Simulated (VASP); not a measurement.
# Ca3BiP (Pm-3m) in VASP: notebook, part 2 of 2

VASP 6.6.1.

**4. Single point, PBEsol**

This run uses another cell than the first one, of 34.34 Å³/atom.

The input, INCAR:

```
ALGO = Normal ; EDIFF = 1E-6
ENCUT = 520 ; GGA = PS
ISIF = 2 ; ISMEAR = -1
LASPH = T ; LCHARG = T
LELF = T ; LREAL = F
LVHAR = T ; LWAVE = F
NBANDS = 33 ; NELM = 80
PREC = Accurate ; SIGMA = 0.15
```

The input, KPOINTS:

```
k-points
0
Gamma
  4 4 4
```

The input, POSCAR:

```
Ca3BiP
1.0
    5.5582460351      0.0000000000      0.0000000000
    0.0000000000      5.5582460351      0.0000000000
    0.0000000000      0.0000000000      5.5582460351
Ca Bi P
3 1 1
Direct
    0.0000000000      0.5000000000      0.5000000000
    0.5000000000      0.0000000000      0.5000000000
    0.5000000000      0.5000000000      0.0000000000
    0.0000000000      0.0000000000      0.0000000000
    0.5000000000      0.5000000000      0.5000000000
```

Potentials or basis: VASP PAW PBE potentials, release 64 (Ca_sv, Bi_d, P).

On the command line:

```
cat potpaw_PBE.64/Ca_sv/POTCAR potpaw_PBE.64/Bi_d/POTCAR potpaw_PBE.64/P/POTCAR > POTCAR
mpirun -np 1 vasp_std > vasp.out
```

OUTCAR:

```text
EDIFF = 1E-6
   ENCUT = 520
   GGA = PS
   ISIF = 2
   ISMEAR = -1
   LASPH = T
   LREAL = F
   NELM = 80
   PREC = Accurate

 ion  position               nearest neighbor table
   1  0.000  0.500  0.500-   5 2.78   5 2.78
   2  0.500  0.000  0.500-   5 2.78   5 2.78
   3  0.500  0.500  0.000-   5 2.78   5 2.78
   4  0.000  0.000  0.000-
   5  0.500  0.500  0.500-   1 2.78   2 2.78   3 2.78   3 2.78   2 2.78   1 2.78

  LATTYP: Found a simple cubic cell.
 ALAT       =     5.5582460351

  Lattice vectors:

 A1 = (   5.5582460351,   0.0000000000,   0.0000000000)
 A2 = (   0.0000000000,   5.5582460351,   0.0000000000)
 A3 = (   0.0000000000,   0.0000000000,   5.5582460351)

Analysis of symmetry for initial positions (statically):
=====================================================================
 Subroutine PRICEL returns:
 Original cell was already a primitive cell.

 Routine SETGRP: Setting up the symmetry group for a
 simple cubic supercell.

[... 154 lines left out ...]

  energy without entropy =      -21.15413192  energy(sigma->0) =      -21.16727499

 E-fermi :   3.1414     XC(G=0):  -8.4834

 val. band max:        3.0047471130   @ k =   0.0000   0.0000   0.0000
 cond. band min:       3.6192225657   @ k =   0.0000   0.0000   0.0000
 fundamental gap:      0.6144754527
 Fermi energy:         3.1413719566

 k-point     1 :       0.0000    0.0000    0.0000
  band No.  band energies     occupation
      1     -38.2718      2.00000
      2     -38.2575      2.00000
      3     -38.2575      2.00000
      4     -19.4178      2.00000
      5     -19.4178      2.00000
      6     -19.4178      2.00000
[... 349 lines left out ...]
     32       5.7042      0.00000
     33       6.6822      0.00000

------------------------ aborting loop because EDIFF is reached ----------------------------------------

  FORCE on cell =-STRESS in cart. coord.  units (eV):
  Direction    XX          YY          ZZ          XY          YZ          ZX
  --------------------------------------------------------------------------------------
  -------------------------------------------------------------------------------------
  Total       -3.7652819     -3.7652819     -3.7652819     -0.0000000      0.0000000     -0.0000000
  in kB      -35.1313449    -35.1313449    -35.1313449     -0.0000000      0.0000000     -0.0000000
  external PRESSURE =     -35.1313449 kB  Pullay stress =       0.0000000 kB

 VOLUME and BASIS-vectors are now :
 -----------------------------------------------------------------------------
  energy-cutoff  :      520.00
  volume of cell :      171.72
      direct lattice vectors                 reciprocal lattice vectors
     5.558246035  0.000000000  0.000000000     0.179912871  0.000000000  0.000000000
     0.000000000  5.558246035  0.000000000     0.000000000  0.179912871  0.000000000
     0.000000000  0.000000000  5.558246035     0.000000000  0.000000000  0.179912871

 POSITION                                       TOTAL-FORCE (eV/Angst)
 -----------------------------------------------------------------------------------
      0.00000      2.77912      2.77912         0.000000      0.000000      0.000000
      2.77912      0.00000      2.77912         0.000000      0.000000      0.000000
      2.77912      2.77912      0.00000         0.000000      0.000000      0.000000
      0.00000      0.00000      0.00000         0.000000      0.000000      0.000000
      2.77912      2.77912      2.77912         0.000000      0.000000      0.000000
 -----------------------------------------------------------------------------------
    total drift:                                0.000000     -0.000000     -0.000000

  FREE ENERGIE OF THE ION-ELECTRON SYSTEM (eV)
  ---------------------------------------------------
  free  energy   TOTEN  =       -21.1804180539 eV

  energy  without entropy=      -21.1541319176  energy(sigma->0) =      -21.16727499
```

OSZICAR:

```text
N       E                     dE             d eps       ncg     rms          rms(c)
DAV:   1     0.509434314074E+03    0.50943E+03   -0.23908E+04   660   0.145E+03
DAV:   2     0.189868268106E+02   -0.49045E+03   -0.47869E+03   704   0.434E+02
DAV:   3    -0.193051814650E+02   -0.38292E+02   -0.37835E+02  1022   0.120E+02
DAV:   4    -0.223542588793E+02   -0.30491E+01   -0.30298E+01  1056   0.285E+01
DAV:   5    -0.225011494965E+02   -0.14689E+00   -0.14685E+00  1112   0.562E+00    0.745E+00
DAV:   6    -0.213150888366E+02    0.11861E+01   -0.29245E+00   799   0.486E+00    0.422E+00
DAV:   7    -0.211887637521E+02    0.12633E+00   -0.10137E+00   920   0.347E+00    0.172E+00
DAV:   8    -0.211864806960E+02    0.22831E-02   -0.26396E-01   870   0.187E+00    0.348E-01
DAV:   9    -0.211797866120E+02    0.66941E-02   -0.42176E-02   959   0.677E-01    0.251E-01
DAV:  10    -0.211804376161E+02   -0.65100E-03   -0.46571E-03   942   0.233E-01    0.905E-02
DAV:  11    -0.211804507193E+02   -0.13103E-04   -0.24028E-03   879   0.173E-01    0.765E-02
DAV:  12    -0.211804197270E+02    0.30992E-04   -0.31040E-04   935   0.921E-02    0.295E-02
DAV:  13    -0.211804171666E+02    0.25604E-05   -0.22581E-05   824   0.201E-02    0.100E-02
DAV:  14    -0.211804180539E+02   -0.88728E-06   -0.41840E-06   742   0.914E-03
   1 F= -.21180418E+02 E0= -.21167275E+02  d E =-.262861E-01
```

stdout:

```text
POSCAR found type information on POSCAR CaBiP
 POSCAR found :  3 types and       5 ions
 scaLAPACK will be used
 -----------------------------------------------------------------------------
|                                                                             |
|                                                                             |
|     You enforced a specific xc type in the INCAR file but a different       |
|     I HOPE YOU KNOW WHAT YOU ARE DOING!                                     |
|                                                                             |
 -----------------------------------------------------------------------------

 LDA part: xc-table for (Slater+PW92), standard interpolation
 POSCAR, INCAR and KPOINTS ok, starting setup
 FFT: planning ... GRIDC
 FFT: planning ... GRID_SOFT
 FFT: planning ... GRID
 WAVECAR not read
 entering main loop
```

It took 44 s on 1 thread of Intel Xeon Platinum 8488C (Sapphire Rapids), shared host; peak memory 0.27 GiB.

What came out:

- Free energy: -21.1804 eV
- Pressure: -3.5 GPa
- Band gap on the k mesh: zero (filled and empty bands touch)

Caveat: the cell stands under tension; the PAW data sets were made with another functional, which shifts forces and pressure a little; spin-orbit coupling is left out, which moves the levels of the heavy elements.

**5. Overview**

| cell | gap on the mesh (eV) | pressure (GPa) |
| --- | --- | --- |
| a = 5.465 Å, 5 atoms | none | -2.1 |
| a = 5.512 Å, 5 atoms | none | -2.9 |
| a = 5.558 Å, 5 atoms | none | -3.5 |

Alike in all rows: task single point; level PBEsol; potentials or basis VASP PAW PBE potentials, release 64 (Ca_sv, Bi_d, P); no spin polarisation; k mesh 4 × 4 × 4; cutoff (eV) 520; smearing fermi-dirac 0.15 eV.

Caveats: the PAW data sets were made with another functional, which shifts forces and pressure a little; spin-orbit coupling is left out, which moves the levels of the heavy elements; the cell stands under tension (at least some runs).

Absolute energies hang on the potentials; compare differences alone.

The gap in the log of VASP goes by the Fermi energy; the results here count the filled bands.